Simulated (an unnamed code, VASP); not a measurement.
**WO3 (P4/nmm) in two plane-wave programs**

Aim: how closely do two programs agree when they are given the same cell, functional and k mesh? The cell is taken from a series of runs on this material, whose earlier steps may have relaxed, scaled, displaced or heated it; both programs get it as it stands.

Method: plane waves, with VASP 6.6.1 beside it; PBEsol, in the unnamed code.

## (1) The starting structure

The structure is tetragonal, space group P4/nmm (No. 129). The conventional cell has a = 5.325 Å, b = 5.325 Å, c = 3.944 Å, α = 90.00°, β = 90.00°, γ = 90.00°. Nearest to W lie 6 O at 1.76 to 2.19 Å. O has 2 W at 1.76 to 2.19 Å nearest. O has 2 W at 1.90 Å nearest. Farther neighbours and most contacts between anions are not listed.

As a file:

```cif
data_structure
_symmetry_space_group_name_H-M 'P4/nmm:1'
_symmetry_Int_Tables_number 129
_cell_length_a 5.3250
_cell_length_b 5.3250
_cell_length_c 3.9445
_cell_angle_alpha 90.000
_cell_angle_beta 90.000
_cell_angle_gamma 90.000
_cell_volume 111.85
loop_
_atom_site_label
_atom_site_type_symbol
_atom_site_symmetry_multiplicity
_atom_site_Wyckoff_symbol
_atom_site_fract_x
_atom_site_fract_y
_atom_site_fract_z
_atom_site_occupancy
W1 W 2 c 0.00000 0.50000 0.93482 1
O1 O 2 c 0.00000 0.50000 0.48918 1
O2 O 4 d 0.75000 0.75000 0.00000 1
```

## (2) VASP: relaxation of cell and atoms, PBEsol

The relaxed volume is the usual yardstick between codes: in a stiff, nearly cubic crystal its relative difference is about their pressure difference at one cell divided by the bulk modulus.

Lines of VASP's logs that name or quote its potential files are left out.

INCAR

```
SYSTEM = WO3
PREC = Accurate
ENCUT = 600
EDIFF = 1E-07
NELM = 120
ISMEAR = 0
SIGMA = 0.01
LREAL = .FALSE.
ALGO = Normal
GGA = PS
NBANDS = 32
LASPH = .TRUE.
LORBIT = 11
LWAVE = .FALSE.
LCHARG = .FALSE.
ISIF = 3
IBRION = 2
NSW = 80
EDIFFG = -0.005
GGA_COMPAT = .FALSE.
NELMIN = 4
EFERMI = MIDGAP
KPAR = 2
```

POSCAR

```
WO3
1.0
    5.3249970000      0.0000000000      0.0000000000
    0.0000000000      5.3249970000      0.0000000000
    0.0000000000      0.0000000000      3.9444950000
W O
2 6
Direct
    0.5000000939      0.0000000000      0.9348180185
    0.0000000000      0.5000000939      0.0651817280
    0.5000000939      0.0000000000      0.4891766880
    0.0000000000      0.5000000939      0.5108233120
    0.2499999531      0.2499999531      0.0000000000
    0.2499999531      0.7500000469      0.0000000000
    0.7500000469      0.7500000469      0.0000000000
    0.7500000469      0.2499999531      0.0000000000
```

KPOINTS

```
Automatic mesh
0
Gamma
5 5 7
0 0 0
```

PAW data sets: W and O (PBE family, release 64).

Command:

```
$ mpirun -np 2 vasp_std
```

Numbers of over 12 decimals in the logs are rounded to 6 here.

The log of the run:

```text
[banner, memory and clock lines left out]
running    2 mpi-ranks, on    1 nodes
 distrk:  each k-point on    1 cores,    2 groups
 distr:  one band on    1 cores,    1 groups

 POSCAR found type information on POSCAR W O
 POSCAR found :  2 types and       8 ions
|                                                                             |
|               ----> ADVICE to this user running VASP <----                  |
|                                                                             |
|     You enforced a specific xc type in the INCAR file but a different       |
|     [... a line on the potential file left out ...]
|     I HOPE YOU KNOW WHAT YOU ARE DOING!                                     |
|                                                                             |

 LDA part: xc-table for (Slater+PW92), standard interpolation
 POSCAR, INCAR and KPOINTS ok, starting setup
 FFT: planning ... GRIDC
 FFT: planning ... GRID_SOFT
 FFT: planning ... GRID
 WAVECAR not read
 entering main loop
       N       E                     dE             d eps       ncg     rms          rms(c)
DAV:   1     0.349180473270E+03    0.34918E+03   -0.27069E+04  1536   0.156E+03
DAV:   2    -0.660392628259E+02   -0.41522E+03   -0.39934E+03  2120   0.382E+02
DAV:   3    -0.927783374907E+02   -0.26739E+02   -0.26503E+02  1904   0.971E+01
DAV:   4    -0.931591586897E+02   -0.38082E+00   -0.38039E+00  1792   0.134E+01
DAV:   5    -0.931667935261E+02   -0.76348E-02   -0.76284E-02  1880   0.170E+00    0.764E+01
DAV:   6    -0.770358861981E+02    0.16131E+02   -0.74697E+01  1840   0.481E+01    0.224E+01
DAV:   7    -0.763269683957E+02    0.70892E+00   -0.88023E+00  1824   0.199E+01    0.212E+01
DAV:   8    -0.759778340516E+02    0.34913E+00   -0.13353E+00  2104   0.841E+00    0.490E+00
DAV:   9    -0.759046015428E+02    0.73233E-01   -0.14650E-01  1936   0.307E+00    0.352E-01
DAV:  10    -0.759030883942E+02    0.15131E-02   -0.15636E-02  2024   0.746E-01    0.198E-01
DAV:  11    -0.759029981555E+02    0.90239E-04   -0.32088E-03  1792   0.322E-01    0.106E-01
DAV:  12    -0.759030484381E+02   -0.50283E-04   -0.15512E-04  2000   0.920E-02    0.212E-02
DAV:  13    -0.759030913165E+02   -0.42878E-04   -0.35315E-05  1808   0.357E-02    0.323E-02
DAV:  14    -0.759031032094E+02   -0.11893E-04   -0.23431E-05  2080   0.306E-02    0.130E-02
DAV:  15    -0.759031032928E+02   -0.83368E-07   -0.14782E-06  1880   0.929E-03    0.333E-03
DAV:  16    -0.759031032578E+02    0.35024E-07   -0.12031E-07  1344   0.241E-03
   1 F= -.75903103E+02 E0= -.75903103E+02  d E =-.759031E+02
[... from here on, the cycles between the ionic steps are left out ...]
   2 F= -.75901468E+02 E0= -.75901468E+02  d E =0.163515E-02
   3 F= -.75904433E+02 E0= -.75904433E+02  d E =-.133008E-02
   4 F= -.75906853E+02 E0= -.75906853E+02  d E =-.241945E-02
   5 F= -.75907249E+02 E0= -.75907249E+02  d E =-.281614E-02
   6 F= -.75907250E+02 E0= -.75907250E+02  d E =-.281654E-02
   7 F= -.75907345E+02 E0= -.75907345E+02  d E =-.953438E-04
   8 F= -.75907349E+02 E0= -.75907349E+02  d E =-.990724E-04
   9 F= -.75907420E+02 E0= -.75907420E+02  d E =-.710846E-04
  10 F= -.75907509E+02 E0= -.75907509E+02  d E =-.160381E-03
  11 F= -.75907520E+02 E0= -.75907520E+02  d E =-.170749E-03
  12 F= -.75907519E+02 E0= -.75907519E+02  d E =0.260855E-06
 trial-energy change:    0.000000  1 .order    0.000000   -0.000019    0.000020
 step:   0.2460(harm=  0.2460)  dis= 0.00029  next Energy=   -75.907524 (dE=-0.468E-05)
 bond charge predicted
       N       E                     dE             d eps       ncg     rms          rms(c)
DAV:   1    -0.759075272258E+02   -0.77431E-05   -0.51747E-04  1536   0.121E-01    0.197E-02
DAV:   2    -0.759075250011E+02    0.22247E-05   -0.14131E-05  1904   0.252E-02    0.204E-02
DAV:   3    -0.759075244802E+02    0.52091E-06   -0.78566E-07  1816   0.730E-03    0.100E-02
DAV:   4    -0.759075242838E+02    0.19632E-06   -0.58381E-07  1824   0.435E-03    0.196E-03
DAV:   5    -0.759075243199E+02   -0.36031E-07   -0.39012E-08  1056   0.153E-03
  13 F= -.75907524E+02 E0= -.75907524E+02  d E =-.461855E-05
 curvature:  -0.24 expect dE=-0.461E-06 dE for cont linesearch -0.202E-09
 trial: gam= 0.04213 g(F)=  0.706E-06 g(S)=  0.120E-05 ort = 0.250E-06 (trialstep = 0.451E+00)
 search vector abs. value=  0.206E-05
 reached required accuracy - stopping structural energy minimisation
```

Parts of OUTCAR (step 2):

```text
ion  position               nearest neighbor table
   1  0.500  0.000  0.935-   3 1.76   7 1.90   8 1.90   5 1.90   6 1.90   3 2.19
   2  0.000  0.500  0.065-   4 1.76   6 1.90   7 1.90   5 1.90   8 1.90   4 2.19
   3  0.500  0.000  0.489-   1 1.76   1 2.19
   4  0.000  0.500  0.511-   2 1.76   2 2.19
   5  0.250  0.250  0.000-   2 1.90   1 1.90
   6  0.250  0.750  0.000-   2 1.90   1 1.90
   7  0.750  0.750  0.000-   2 1.90   1 1.90
   8  0.750  0.250  0.000-   1 1.90   2 1.90

  LATTYP: Found a simple tetragonal cell.
 ALAT       =     5.3249970000
 C/A-ratio  =     0.7407506521

 Subroutine GETGRP returns: Found 16 space group operations
 (whereof  8 operations were pure point group operations)

The static configuration has the point symmetry D_2d.
 The point group associated with its full space group is D_4h.

 Found     24 irreducible k-points:

   k-points           NKPTS =     24   k-points in BZ     NKDIM =     24   number of bands    NBANDS=     32

   dimension x,y,z NGX =    48 NGY =   48 NGZ =   32
   dimension x,y,z NGXF=    96 NGYF=   96 NGZF=   64

   ENCUT  =  600.0 eV  44.10 Ry    6.64 a.u.  10.64 10.64  7.88*2*pi/ulx,y,z

   NELECT =      48.0000    total number of electrons

 k-points in reciprocal lattice and weights: Automatic mesh
   0.00000000  0.00000000  0.00000000       0.006
   0.20000000  0.00000000  0.00000000       0.023
   0.40000000  0.00000000  0.00000000       0.023
   0.20000000  0.20000000  0.00000000       0.023
   0.40000000  0.20000000  0.00000000       0.046
   0.40000000  0.40000000  0.00000000       0.023
   0.00000000  0.00000000  0.14285714       0.011
   0.20000000  0.00000000  0.14285714       0.046
   0.40000000  0.00000000  0.14285714       0.046
[...]
0.40000000  0.20000000  0.42857143       0.091
   0.40000000  0.40000000  0.42857143       0.046

 average (electrostatic) potential at core
       1 -45.8304       2 -45.8304       3 -74.0210       4 -74.0210       5 -73.7566
       6 -73.7566       7 -73.7567       8 -73.7566

 E-fermi :   0.7347

 k-point     1 :       0.0000    0.0000    0.0000
  band No.  band energies     occupation
    ...
     20      -0.8713      2.00000
     21      -0.6882      2.00000
     22      -0.6046      2.00000
     23      -0.6046      2.00000
     24       0.5085      2.00000
     25       0.9529      0.00000
     26       1.7370      0.00000
     27       1.7370      0.00000
     28       5.1768      0.00000
     29       5.1768      0.00000
    ...

 k-point     2 :       0.2000    0.0000    0.0000
  band No.  band energies     occupation
    ...
     20      -1.1973      2.00000
     21      -1.0422      2.00000
     22      -0.9999      2.00000
     23      -0.6489      2.00000
     24       0.3285      2.00000
     25       1.8465      0.00000
     26       2.1107      0.00000
     27       2.2343      0.00000
     28       4.8039      0.00000
     29       4.8675      0.00000
    ...

 k-point     3 :       0.4000    0.0000    0.0000
  band No.  band energies     occupation
    ...
     20      -1.3857      2.00000
     21      -1.3848      2.00000
     22      -1.3134      2.00000
     23      -0.4518      2.00000
     24      -0.0640      2.00000
     25       2.9651      0.00000
     26       3.1628      0.00000
     27       3.2001      0.00000
     28       3.9904      0.00000
     29       4.1570      0.00000
    ...

  Total       -0.0095602     -0.0095602      0.0039667      0.0000000      0.0000000     -0.0000000
  in kB       -0.1374227     -0.1374227      0.0570188      0.0000000      0.0000000     -0.0000000
  external PRESSURE =      -0.0726089 kB  Pullay stress =       0.0000000 kB

  energy-cutoff  :      600.00
  volume of cell :      111.46
      direct lattice vectors                 reciprocal lattice vectors
     5.334246409  0.000000000  0.000000000     0.187467905  0.000000000 -0.000000000
     0.000000000  5.334246409  0.000000000     0.000000000  0.187467905  0.000000000
     0.000000000  0.000000000  3.917189220    -0.000000000  0.000000000  0.255285089

 POSITION                                       TOTAL-FORCE (eV/Angst)
 -----------------------------------------------------------------------------------
      2.66712      0.00000      3.67738         0.000000      0.000000     -0.000609
      0.00000      2.66712      0.23981         0.000000      0.000000      0.000609
      2.66712      0.00000      1.91011         0.000000      0.000000      0.002635
      5.33425      2.66712      2.00708         0.000000      0.000000     -0.002635
      1.33356      1.33356      0.00000         0.000000     -0.000000      0.000000
      1.33356      4.00069      0.00000        -0.000000     -0.000000      0.000000
      4.00069      4.00069      0.00000        -0.000000      0.000000      0.000000
      4.00069      1.33356      0.00000        -0.000000      0.000000      0.000000
 -----------------------------------------------------------------------------------
    total drift:                               -0.000666      0.001964      0.000476

  FREE ENERGIE OF THE ION-ELECTRON SYSTEM (eV)
  ---------------------------------------------------
  free  energy   TOTEN  =       -75.9075243199 eV

  energy  without entropy=      -75.9075243199  energy(sigma->0) =      -75.90752432

 reached required accuracy - stopping structural energy minimisation

 total charge
# of ion       s       p       d       tot
------------------------------------------
    1        0.717   1.115   4.199   6.031
    2        0.717   1.115   4.199   6.031
    3        1.567   3.457   0.000   5.025
    4        1.567   3.457   0.000   5.025
    5        1.560   3.495   0.000   5.055
    6        1.560   3.495   0.000   5.055
    7        1.560   3.495   0.000   5.055
    8        1.560   3.495   0.000   5.055
--------------------------------------------------
tot         10.810  23.124   8.398  42.333

[... 3 further parts left out ...]
```

This run has no spin polarisation, so a moment on W, if there is one, isn't seen. The data set W keeps the semicore shell frozen, which is cheaper and a little less accurate. The run keeps the 16 symmetry operations of its start, so it cannot find a distortion of lower symmetry.

(Part 1 of 2 ends here.)

[Lines on the potential files, build, host, timing and source positions are cut from VASP's logs without a mark.]

[Logs are printed without paths, hosts, clocks, repeated set-up lines and the standing remarks that a program may print on its own settings, such as how far it seeks lower states.]

[Hosts, paths, dates, database ids (printed as entryN), source tags and the programs' standing remarks are cut or masked in the printed files.]

[VASP runs that did not converge can be left out without a line of their own.]
